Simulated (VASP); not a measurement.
# SnBi3 (R3m) in VASP: single point with PBEsol

Aim: the single point of SnBi3 with PBEsol.

Everything below comes from runs of VASP 6.6.1. Logs are shortened: lines on timing, memory, paths and dates and some standing lists are left out, and cuts for length are marked.

## (1) The cell of the first run

The structure is trigonal, space group R3m (No. 160). Conventional cell: a = 5.486 Å, b = 5.486 Å, c = 13.439 Å, α = 90.00°, β = 90.00°, γ = 120.00°. Sn (site symmetry 3m) has 14 Bi at 3.24 to 3.88 Å within 4.3 Å. Bi (site symmetry 3m) has 7 Bi at 2.91 to 3.64 Å and 4 Sn at 3.24 to 3.81 Å within 3.9 Å. Within 4.4 Å of Bi (site symmetry 3m) lie 4 Sn at 3.36 Å and 10 Bi at 3.36 to 4.16 Å. Bi (site symmetry 3m) has 8 Bi at 2.91 to 3.54 Å and 6 Sn at 3.88 Å within 3.9 Å.

## (2) Single point, PBEsol (atom 2 (Bi) moved +0.450 Å along Cartesian [1 1 1])

The input, INCAR:

```
SYSTEM = SnBi3
  ALGO = Fast
  EDIFF = 1E-7
  ENCUT = 520
  GGA = PS
  ISIF = 2
  ISMEAR = 0
  LASPH = .True.
  LCHARG = .False.
  LREAL = .False.
  LWAVE = .False.
  NBANDS = 38
  NELM = 100
  PREC = Accurate
  SIGMA = 0.15
```

The input, KPOINTS:

```
k-points
0
Gamma
  12 12 12
  0 0 0
```

The input, POSCAR:

```
SnBi3
1.0
    0.0000000000      3.8794476738      3.8794476738
    3.8794476738      0.0000000000      3.8794476738
    3.8794476738      3.8794476738      0.0000000000
Sn Bi
1 3
Direct
    0.0000000000      0.0000000000      0.0000000000
    0.2834851302      0.2834851302      0.2834851302
    0.7500000000      0.7500000000      0.7500000000
    0.5000000000      0.5000000000      0.5000000000
```

Potentials or basis: VASP PAW PBE potentials, release 64 (Sn_d, Bi_d).

On the command line:

```bash
> cat potpaw_PBE.64/Sn_d/POTCAR potpaw_PBE.64/Bi_d/POTCAR > POTCAR
> mpirun -np 1 vasp_std > vasp.out
```

OUTCAR:

```text
SYSTEM = SnBi3
   EDIFF = 1E-7
   ENCUT = 520
   GGA = PS
   ISIF = 2
   ISMEAR = 0
   LASPH = .True.
   LREAL = .False.
   NELM = 100
   PREC = Accurate

 ion  position               nearest neighbor table
   1  0.000  0.000  0.000-   2 3.24   2 3.24   2 3.24   3 3.36   3 3.36   3 3.36   3 3.36   2 3.81

   2  0.283  0.283  0.283-   4 2.91   1 3.24   1 3.24   1 3.24   4 3.54   4 3.54   4 3.54   3 3.64
                             3 3.64   3 3.64   1 3.81
   3  0.750  0.750  0.750-   1 3.36   4 3.36   4 3.36   4 3.36   4 3.36   1 3.36   1 3.36   1 3.36
                             2 3.64   2 3.64   2 3.64
   4  0.500  0.500  0.500-   2 2.91   3 3.36   3 3.36   3 3.36   3 3.36   2 3.54   2 3.54   2 3.54

  LATTYP: Found a face centered cubic cell.
 ALAT       =     7.7588953476

  Lattice vectors:

 A1 = (   0.0000000000,   3.8794476738,   3.8794476738)
 A2 = (   3.8794476738,   0.0000000000,   3.8794476738)
 A3 = (   3.8794476738,   3.8794476738,   0.0000000000)

Analysis of symmetry for initial positions (statically):
=====================================================================
 Subroutine PRICEL returns:
 Original cell was already a primitive cell.

 Routine SETGRP: Setting up the symmetry group for a
 face centered cubic supercell.

 Subroutine GETGRP returns: Found  6 space group operations
 (whereof  6 operations were pure point group operations)
 out of a pool of 48 trial point group operations.

The static configuration has the point symmetry C_3v.

Analysis of symmetry for dynamics (positions and initial velocities):
=====================================================================
 Subroutine PRICEL returns:
 Original cell was already a primitive cell.

 Routine SETGRP: Setting up the symmetry group for a
 face centered cubic supercell.

 Subroutine GETGRP returns: Found  6 space group operations
 (whereof  6 operations were pure point group operations)
 out of a pool of 48 trial point group operations.

The dynamic configuration has the point symmetry C_3v.

 Subroutine INISYM returns: Found  6 space group operations
 (whereof  6 operations are pure point group operations),
 and found     1 'primitive' translations

----------------------------------------------------------------------------------------

                                     Primitive cell

  volume of cell :     116.7723

  direct lattice vectors                    reciprocal lattice vectors
     0.000000000  3.879447674  3.879447674    -0.128884326  0.128884326  0.128884326
     3.879447674  0.000000000  3.879447674     0.128884326 -0.128884326  0.128884326
     3.879447674  3.879447674  0.000000000     0.128884326  0.128884326 -0.128884326

  length of vectors
     5.486367515  5.486367515  5.486367515     0.223234202  0.223234202  0.223234202

  position of ions in fractional coordinates (direct lattice)
     0.000000000  0.000000000  0.000000000
     0.283485130  0.283485130  0.283485130
     0.750000000  0.750000000  0.750000000
     0.500000000  0.500000000  0.500000000

  ion indices of the primitive-cell ions
   primitive index   ion index
                 1           1
                 2           2
                 3           3
                 4           4

----------------------------------------------------------------------------------------

 KPOINTS: k-points

Automatic generation of k-mesh.
 Grid dimensions read from file:
 generate k-points for:   12   12   12

 Generating k-lattice:

  Cartesian coordinates                     Fractional coordinates (reciprocal lattice)
    -0.010740361  0.010740361  0.010740361     0.083333333  0.000000000  0.000000000
     0.010740361 -0.010740361  0.010740361     0.000000000  0.083333333  0.000000000
     0.010740361  0.010740361 -0.010740361     0.000000000  0.000000000  0.083333333

  Length of vectors
     0.018602850  0.018602850  0.018602850

  Shift w.r.t. Gamma in fractional coordinates (k-lattice)
     0.000000000  0.000000000  0.000000000

 Subroutine IBZKPT returns following result:
 ===========================================

 Found    189 irreducible k-points:

 Following reciprocal coordinates:
            Coordinates               Weight
  0.000000  0.000000  0.000000      1.000000
  0.083333  0.000000  0.000000      6.000000
  0.083333  0.083333  0.083333      2.000000
  0.166667  0.000000  0.000000      6.000000
  0.166667  0.166667  0.166667      2.000000
  0.250000  0.000000  0.000000      6.000000
[... 16 lines left out ...]
  0.333333  0.250000  0.333333      6.000000
  0.416667  0.083333  0.000000     12.000000
 [... further k-points ...]
   k-points           NKPTS =    189   k-points in BZ     NKDIM =    189   number of bands    NBANDS=     38
   number of dos      NEDOS =    301   number of ions     NIONS =      4
   total plane-waves  NPLWV =  74088
   dimension x,y,z NGX =    42 NGY =   42 NGZ =   42
   dimension x,y,z NGXF=    84 NGYF=   84 NGZF=   84
   ions per type =               1   3
   NGX,Y,Z   is equivalent  to a cutoff of  12.73, 12.73, 12.73 a.u.
   NGXF,Y,Z  is equivalent  to a cutoff of  25.45, 25.45, 25.45 a.u.
 SYSTEM =  SnBi3
   PREC   = accura    normal or accurate (medium, high low for compatibility)
   ISTART =      0    job   : 0-new  1-cont  2-samecut
   ICHARG =      2    charge: 1-file 2-atom 10-const
   ISPIN  =      1    spin polarized calculation?
   LNONCOLLINEAR =      F non collinear calculations
   LSORBIT =      F    spin-orbit coupling
   LASPH  =      T    aspherical Exc in radial PAW
   ENCUT  =  520.0 eV  38.22 Ry    6.18 a.u.  10.20 10.20 10.20*2*pi/ulx,y,z
   NELM   =    100;   NELMIN=  2; NELMDL= -5     # of ELM steps
   EDIFF  = 0.1E-06   stopping-criterion for ELM
   LREAL  =      F    real-space projection
   EDIFFG = 0.1E-05   stopping-criterion for IOM
   NSW    =      0    number of steps for IOM
   IBRION =     -1    ionic relax: 0-MD 1-quasi-New 2-CG
   NFREE  =      0    steps in history (QN), initial steepest desc. (CG)
   ISIF   =      2    stress and relaxation
   ISYM   =      2    0-nonsym 1-usesym 2-fastsym
   POTIM  = 0.5000    time-step for ionic-motion
   TEBEG  =    0.0;   TEEND  =   0.0 temperature during run
   PSTRESS=    0.0 pullay stress
   NELECT =      59.0000    total number of electrons
   NUPDOWN=      -1.0000    fix difference up-down
   EMIN   =  10.00;   EMAX   =-10.00  energy-range for DOS
   EFERMI =   0.00;   METHOD = LEGACY
   ISMEAR =     0;   SIGMA  =   0.15  broadening in eV -4-tet -1-fermi 0-gaus
   EFERMI_NEDOS =   21; number of points for ismear=-14 and -15
   IALGO  =     68    algorithm
   IMIX   =      4    mixing-type and parameters
     AMIX     =   0.40;   BMIX     =  1.00
     AMIX_MAG =   1.60;   BMIX_MAG =  1.00
  volume/ion in A,a.u.               =      29.19       197.00
  Fermi-wavevector in a.u.,A,eV,Ry     =   1.303904  2.464021 23.132156  1.700166
  Thomas-Fermi vector in A             =   2.434875
   LORBIT       =      0    0 simple, 1 ext, 2 COOP (PROOUT), +10 PAW based schemes
   GGA     = PS    functional components
   LHFCALC =     F    Hartree Fock is set to
   AEXX    =    0.0000 exact exchange contribution
   IVDW    =     0    specifies the selected vdW correction
   LEPSILON=     F    determine dielectric tensor
   LRPA    =     F    only Hartree local field effects (RPA)
 non-spin polarized calculation
 RMM-DIIS sequential band-by-band and
 Gauss-broadening in eV      SIGMA  =   0.15
  energy-cutoff  :      520.00
  volume of cell :      116.77
 maximum number of plane-waves:      3168
 NGX is ok and might be reduce to    42
   NGX = 21   NGY = 21   NGZ = 21

 number of electron      59.0000014 magnetization

 Free energy of the ion-electron system (eV)
  ---------------------------------------------------
  ext. energy  EPLUGINS =         0.00000000
  ---------------------------------------------------
  free energy    TOTEN  =       -16.58415294 eV

  energy without entropy =      -16.55325938  energy(sigma->0) =      -16.56870616

 E-fermi :   8.1404     XC(G=0): -10.5798

 val. band max:        8.1386416548   @ k =   0.2500   0.1667   0.2500
 cond. band min:       8.1482718656   @ k =   0.4167   0.2500   0.0000
 fundamental gap:      0.0096302108
 Fermi energy:         8.1403893143

 k-point     1 :       0.0000    0.0000    0.0000
  band No.  band energies     occupation
      1     -14.9153      2.00000
      2     -14.7943      2.00000
      3     -14.7943      2.00000
      4     -14.7478      2.00000
      5     -14.7478      2.00000
      6     -14.6943      2.00000
[... 30 lines left out ...]
     37      14.5242      0.00000
     38      14.5243      0.00000

 k-point     2 :       0.0833    0.0000    0.0000
  band No.  band energies     occupation
      1     -14.9160      2.00000
      2     -14.7941      2.00000
      3     -14.7928      2.00000
      4     -14.7488      2.00000
      5     -14.7475      2.00000
      6     -14.6946      2.00000
[... 30 lines left out ...]
     37      14.3965      0.00000
     38      14.4188      0.00000

 k-point     3 :       0.0833    0.0833    0.0833
  band No.  band energies     occupation
      1     -14.9172      2.00000
      2     -14.7946      2.00000
      3     -14.7946      2.00000
      4     -14.7485      2.00000
      5     -14.7485      2.00000
      6     -14.6926      2.00000
[... 30 lines left out ...]
     37      14.4423      0.00000
     38      14.4423      0.00000

 k-point     4 :       0.1667    0.0000    0.0000
  band No.  band energies     occupation
      1     -14.9180      2.00000
      2     -14.7938      2.00000
      3     -14.7890      2.00000
      4     -14.7513      2.00000
      5     -14.7458      2.00000
      6     -14.6942      2.00000
[... 30 lines left out ...]
     37      13.9956      0.00000
     38      14.0782      0.00000
[... 703 lines left out ...]
      4     -14.7527      2.00000
      5     -14.7373      2.00000
      6     -14.6946      2.00000
[... 30 lines left out ...]
     37      13.6217      0.00000
     38      14.6429      0.00000

 k-point    23 :       0.3333    0.2500    0.3333
  band No.  band energies     occupation
      1     -14.9314      2.00000
      2     -14.8101      2.00000
      3     -14.8017      2.00000
      4     -14.7385      2.00000
      5     -14.7366      2.00000
      6     -14.6947      2.00000
[... 30 lines left out ...]
     37      13.6929      0.00000
     38      14.6864      0.00000

 k-point    24 :       0.4167    0.0833    0.0000
  band No.  band energies     occupation
      1     -14.9255      2.00000
      2     -14.7913      2.00000
      3     -14.7801      2.00000
      4     -14.7519      2.00000
      5     -14.7266      2.00000
      6     -14.6971      2.00000
[... 30 lines left out ...]
     37      14.6553      0.00000
     38      15.6592      0.00000

 [... further k-points ...]
[... 5 lines left out ...]
  --------------------------------------------------------------------------------------
  -------------------------------------------------------------------------------------
  Total        1.5095072      1.5095072      1.5095072      1.1392877      1.1392877      1.1392877
  in kB       20.7112392     20.7112392     20.7112392     15.6316317     15.6316317     15.6316317
  external PRESSURE =      20.7112392 kB  Pullay stress =       0.0000000 kB

 VOLUME and BASIS-vectors are now :
 -----------------------------------------------------------------------------
  energy-cutoff  :      520.00
  volume of cell :      116.77
      direct lattice vectors                 reciprocal lattice vectors
     0.000000000  3.879447674  3.879447674    -0.128884326  0.128884326  0.128884326
     3.879447674  0.000000000  3.879447674     0.128884326 -0.128884326  0.128884326
     3.879447674  3.879447674  0.000000000     0.128884326  0.128884326 -0.128884326

 POSITION                                       TOTAL-FORCE (eV/Angst)
 -----------------------------------------------------------------------------------
      0.00000      0.00000      0.00000        -0.015212     -0.015212     -0.015212
      2.19953      2.19953      2.19953        -0.909618     -0.909618     -0.909618
      5.81917      5.81917      5.81917         0.280091      0.280091      0.280091
      3.87945      3.87945      3.87945         0.644738      0.644738      0.644738
 -----------------------------------------------------------------------------------
    total drift:                                0.000047      0.000047      0.000047

  FREE ENERGIE OF THE ION-ELECTRON SYSTEM (eV)
  ---------------------------------------------------
  free  energy   TOTEN  =       -16.5841529392 eV

  energy  without entropy=      -16.5532593752  energy(sigma->0) =      -16.56870616
```

Run time: 9.1 min. Hardware: 1 thread of Intel Xeon 6975P-C (Granite Rapids), shared host; peak memory 0.76 GiB.

Results:

```yaml
Free_energy: -16.5842 eV
Pressure: 2.1 GPa
Largest_force: 1.576 eV/Å
Band_gap_on_the_k_mesh: zero (an odd number of electrons rules out a gap without spin polarisation)
```

Forces on the atoms (eV/Å):
```
Sn  -0.015 -0.015 -0.015
Bi  -0.910 -0.910 -0.910
Bi   0.280  0.280  0.280
Bi   0.645  0.645  0.645
```

Stress tensor (GPa, compression positive):
```
2.07 1.56 1.56
1.56 2.07 1.56
1.56 1.56 2.07
```

Caveat: the cell differs from its parent crystal (atom 2 (Bi) moved +0.450 Å along Cartesian [1 1 1]); the PAW data sets were made with another functional, which shifts forces and pressure a little; spin-orbit coupling is left out, which moves the levels of the heavy elements.
